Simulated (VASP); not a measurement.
# H4IN (Imm2) in VASP: single point with PBEsol

Aim: the single point of H4IN with PBEsol.

All numbers are computed with VASP 6.6.1; they aren't measurements. Logs are shortened: lines on timing, memory, paths and dates and some standing lists are left out, and cuts for length are marked.

## 1. The structure

It takes space group Imm2 (No. 44, orthorhombic). The conventional cell has a = 5.283 Å, b = 7.248 Å, c = 5.039 Å, α = 90.00°, β = 90.00°, γ = 90.00°. Around H (site symmetry m) lie 1 N at 1.04 Å. Around H (site symmetry m) lie 1 N at 1.02 Å. I (site symmetry mm2) is surrounded by 4 H at 2.56 to 2.82 Å. N (site symmetry mm2) is surrounded by 4 H at 1.02 to 1.04 Å.

The cell comes from a database or a generator and needn't be the stable form of this composition.

## 2. Single point, PBEsol

Contents of INCAR:

```
ALGO = Normal
EDIFF = 1E-6
ENCUT = 520
GGA = PS
ISIF = 2
ISMEAR = 0
LASPH = True
LCHARG = False
LREAL = False
LWAVE = False
NBANDS = 17
NELM = 100
PREC = Accurate
SIGMA = 0.1
```

Contents of KPOINTS:

```
k-points
0
Gamma
  6 6 6
```

Contents of POSCAR:

```
H4IN
1.0
   -2.6415351950      3.6237979073      2.5196417850
    2.6415351950     -3.6237979073      2.5196417850
    2.6415351950      3.6237979073     -2.5196417850
H I N
4 1 1
Direct
    0.8702683900      0.0290013700      0.1587329800
    0.8702683900      0.7115354100      0.8412670200
    0.2217692400      0.1048741300      0.1168951100
    0.9879790200      0.1048741300      0.8831048900
    0.5100402400      0.0100402400      0.5000000000
    0.9906757400      0.9906757400      0.0000000000
```

Potentials or basis: VASP PAW PBE potentials, release 64 (H, I, N).

The run is started by

```
cat potpaw_PBE.64/H/POTCAR potpaw_PBE.64/I/POTCAR potpaw_PBE.64/N/POTCAR > POTCAR
mpirun -np 1 vasp_std > vasp.out
```

OUTCAR:

```text
EDIFF = 1E-6
   ENCUT = 520
   GGA = PS
   ISIF = 2
   ISMEAR = 0
   LASPH = True
   LREAL = False
   NELM = 100
   PREC = Accurate

 ion  position               nearest neighbor table
   1  0.870  0.029  0.159-   6 1.04
   2  0.870  0.712  0.841-   6 1.04
   3  0.222  0.105  0.117-   6 1.02
   4  0.988  0.105  0.883-   6 1.02
   5  0.510  0.010  0.500-
   6  0.991  0.991  0.000-   3 1.02   4 1.02   2 1.04   1 1.04

  LATTYP: Found a body centered orthorhombic cell.
 ALAT       =     5.0392835700
 B/A-ratio  =     1.0483772776
 C/A-ratio  =     1.4382194838

  Lattice vectors:

 A1 = (   2.6415351950,  -3.6237979073,   2.5196417850)
 A2 = (  -2.6415351950,  -3.6237979073,  -2.5196417850)
 A3 = (   2.6415351950,   3.6237979073,  -2.5196417850)

Analysis of symmetry for initial positions (statically):
=====================================================================
 Subroutine PRICEL returns:
 Original cell was already a primitive cell.

 Routine SETGRP: Setting up the symmetry group for a
 body centered orthorhombic supercell.

 Subroutine GETGRP returns: Found  4 space group operations
 (whereof  4 operations were pure point group operations)
 out of a pool of  8 trial point group operations.

The static configuration has the point symmetry C_2v.

Analysis of symmetry for dynamics (positions and initial velocities):
=====================================================================
 Subroutine PRICEL returns:
 Original cell was already a primitive cell.

 Routine SETGRP: Setting up the symmetry group for a
 body centered orthorhombic supercell.

 Subroutine GETGRP returns: Found  4 space group operations
 (whereof  4 operations were pure point group operations)
 out of a pool of  8 trial point group operations.

The dynamic configuration has the point symmetry C_2v.

 Subroutine INISYM returns: Found  4 space group operations
 (whereof  4 operations are pure point group operations),
 and found     1 'primitive' translations

----------------------------------------------------------------------------------------

                                     Primitive cell

  volume of cell :      96.4760

  direct lattice vectors                    reciprocal lattice vectors
    -2.641535195  3.623797907  2.519641785     0.000000000  0.137976789  0.198440907
     2.641535195 -3.623797907  2.519641785     0.189283868  0.000000000  0.198440907
[... 93 lines left out ...]
   EDIFF  = 0.1E-05   stopping-criterion for ELM
   LREAL  =      F    real-space projection
   EDIFFG = 0.1E-04   stopping-criterion for IOM
   NSW    =      0    number of steps for IOM
   IBRION =     -1    ionic relax: 0-MD 1-quasi-New 2-CG
   NFREE  =      0    steps in history (QN), initial steepest desc. (CG)
   ISIF   =      2    stress and relaxation
   ISYM   =      2    0-nonsym 1-usesym 2-fastsym
   POTIM  = 0.5000    time-step for ionic-motion
   TEBEG  =    0.0;   TEEND  =   0.0 temperature during run
   PSTRESS=    0.0 pullay stress
   NELECT =      16.0000    total number of electrons
   NUPDOWN=      -1.0000    fix difference up-down
   EMIN   =  10.00;   EMAX   =-10.00  energy-range for DOS
   EFERMI =   0.00;   METHOD = LEGACY
   ISMEAR =     0;   SIGMA  =   0.10  broadening in eV -4-tet -1-fermi 0-gaus
   EFERMI_NEDOS =   21; number of points for ismear=-14 and -15
   IALGO  =     38    algorithm
   IMIX   =      4    mixing-type and parameters
     AMIX     =   0.40;   BMIX     =  1.00
     AMIX_MAG =   1.60;   BMIX_MAG =  1.00
  volume/ion in A,a.u.               =      16.08       108.51
  Fermi-wavevector in a.u.,A,eV,Ry     =   0.899446  1.699707 11.007156  0.809003
  Thomas-Fermi vector in A             =   2.022281
   LORBIT       =      0    0 simple, 1 ext, 2 COOP (PROOUT), +10 PAW based schemes
   GGA     = PS    functional components
   LHFCALC =     F    Hartree Fock is set to
   AEXX    =    0.0000 exact exchange contribution
   IVDW    =     0    specifies the selected vdW correction
   LEPSILON=     F    determine dielectric tensor
   LRPA    =     F    only Hartree local field effects (RPA)
 non-spin polarized calculation
 Gauss-broadening in eV      SIGMA  =   0.10
  energy-cutoff  :      520.00
  volume of cell :       96.48
 maximum number of plane-waves:      2625
 NGX is ok and might be reduce to    40
   NGX = 19   NGY = 19   NGZ = 19

 number of electron      16.0000000 magnetization

 Free energy of the ion-electron system (eV)
  ---------------------------------------------------
  ext. energy  EPLUGINS =         0.00000000
  ---------------------------------------------------
  free energy    TOTEN  =       -26.40745687 eV

  energy without entropy =      -26.40745687  energy(sigma->0) =      -26.40745687

 E-fermi :  -0.1866     XC(G=0):  -7.1659

 val. band max:       -0.6422289777   @ k =   0.0000   0.0000   0.0000
 cond. band min:       3.0592325222   @ k =   0.0000   0.0000   0.0000
 fundamental gap:      3.7014614999
 Fermi energy:        -0.1866068134

 k-point     1 :       0.0000    0.0000    0.0000
  band No.  band energies     occupation
      1     -19.1434      2.00000
      2     -11.0666      2.00000
      3      -8.6819      2.00000
      4      -8.4804      2.00000
      5      -8.4442      2.00000
      6      -0.6828      2.00000
[... 457 lines left out ...]
      4      -8.5818      2.00000
      5      -8.4586      2.00000
      6      -1.2531      2.00000
[... 9 lines left out ...]
     16      10.0629      0.00000
     17      10.9800      0.00000

 [... further k-points ...]
[... 5 lines left out ...]
  --------------------------------------------------------------------------------------
  -------------------------------------------------------------------------------------
  Total        0.3773874      0.3533144      0.3409431      0.0000000      0.0000000      0.0000000
  in kB        6.2672751      5.8674961      5.6620452      0.0000000      0.0000000      0.0000000
  external PRESSURE =       5.9322721 kB  Pullay stress =       0.0000000 kB

 VOLUME and BASIS-vectors are now :
 -----------------------------------------------------------------------------
  energy-cutoff  :      520.00
  volume of cell :       96.48
      direct lattice vectors                 reciprocal lattice vectors
    -2.641535195  3.623797907  2.519641785     0.000000000  0.137976789  0.198440907
     2.641535195 -3.623797907  2.519641785     0.189283868  0.000000000  0.198440907
     2.641535195  3.623797907 -2.519641785     0.189283868  0.137976789  0.000000000

 POSITION                                       TOTAL-FORCE (eV/Angst)
 -----------------------------------------------------------------------------------
     -1.80294      3.62380      1.86589         0.428148     -0.000000     -0.310591
      1.80294      3.62380      1.86589        -0.428148     -0.000000     -0.310591
     -0.00000      0.84721      0.52849         0.000000      0.420423      0.242624
      0.00000      6.40039      0.52849        -0.000000     -0.420423      0.242624
      0.00000      3.62380      0.05060        -0.000000      0.000000      0.117646
      0.00000      0.00000      4.99230        -0.000000     -0.000000      0.018288
 -----------------------------------------------------------------------------------
    total drift:                                0.000000      0.000000      0.000281

  FREE ENERGIE OF THE ION-ELECTRON SYSTEM (eV)
  ---------------------------------------------------
  free  energy   TOTEN  =       -26.4074568749 eV

  energy  without entropy=      -26.4074568749  energy(sigma->0) =      -26.40745687
```

OSZICAR:

```text
N       E                     dE             d eps       ncg     rms          rms(c)
DAV:   1     0.600646695614E+02    0.60065E+02   -0.58147E+03  1564   0.756E+02
DAV:   2    -0.210772945195E+02   -0.81142E+02   -0.74643E+02  2156   0.145E+02
DAV:   3    -0.279254530085E+02   -0.68482E+01   -0.68064E+01  2014   0.446E+01
DAV:   4    -0.280229311886E+02   -0.97478E-01   -0.97458E-01  2071   0.662E+00
DAV:   5    -0.280241759810E+02   -0.12448E-02   -0.12448E-02  2029   0.663E-01    0.828E+00
DAV:   6    -0.264715252736E+02    0.15527E+01   -0.27443E+00  1959   0.116E+01    0.403E+00
DAV:   7    -0.264128824052E+02    0.58643E-01   -0.42789E-01  1768   0.403E+00    0.254E+00
DAV:   8    -0.264087322887E+02    0.41501E-02   -0.65690E-02  2007   0.158E+00    0.416E-01
DAV:   9    -0.264065653987E+02    0.21669E-02   -0.87237E-03  2187   0.768E-01    0.200E-01
DAV:  10    -0.264074310953E+02   -0.86570E-03   -0.15859E-03  1707   0.280E-01    0.622E-02
DAV:  11    -0.264074231422E+02    0.79531E-05   -0.55710E-05  2098   0.487E-02    0.470E-02
DAV:  12    -0.264074542142E+02   -0.31072E-04   -0.74596E-05  1650   0.468E-02    0.939E-03
DAV:  13    -0.264074563524E+02   -0.21382E-05   -0.56686E-06  2020   0.174E-02    0.402E-03
DAV:  14    -0.264074568749E+02   -0.52254E-06   -0.75746E-07  1319   0.663E-03
   1 F= -.26407457E+02 E0= -.26407457E+02  d E =-.287798E-12
```

stdout:

```text
POSCAR found type information on POSCAR H I N
 POSCAR found :  3 types and       6 ions
 scaLAPACK will be used
 -----------------------------------------------------------------------------
|                                                                             |
|                                                                             |
|     You enforced a specific xc type in the INCAR file but a different       |
|     I HOPE YOU KNOW WHAT YOU ARE DOING!                                     |
|                                                                             |
 -----------------------------------------------------------------------------

 LDA part: xc-table for (Slater+PW92), standard interpolation
 POSCAR, INCAR and KPOINTS ok, starting setup
 FFT: planning ... GRIDC
 FFT: planning ... GRID_SOFT
 FFT: planning ... GRID
 WAVECAR not read
 entering main loop
```

Wall time 48 s (1 thread of Intel Xeon 6975P-C (Granite Rapids), shared host); peak memory 0.28 GiB.

What came out:

```
Free energy            : -26.4075 eV
Pressure               : 0.6 GPa
Largest force          : 0.529 eV/Å
Band gap on the k mesh : 3.70 eV, direct
```

Forces on the atoms (eV/Å):
```
H    0.428  0.000 -0.311
H   -0.428  0.000 -0.311
H    0.000  0.420  0.243
H    0.000 -0.420  0.243
I    0.000  0.000  0.118
N    0.000  0.000  0.018
```

Caveat: the PAW data sets were made with another functional, which shifts forces and pressure a little; spin-orbit coupling is left out, which moves the levels of the heavy elements. PBEsol gaps usually lie below the measured ones, often by a third to a half.
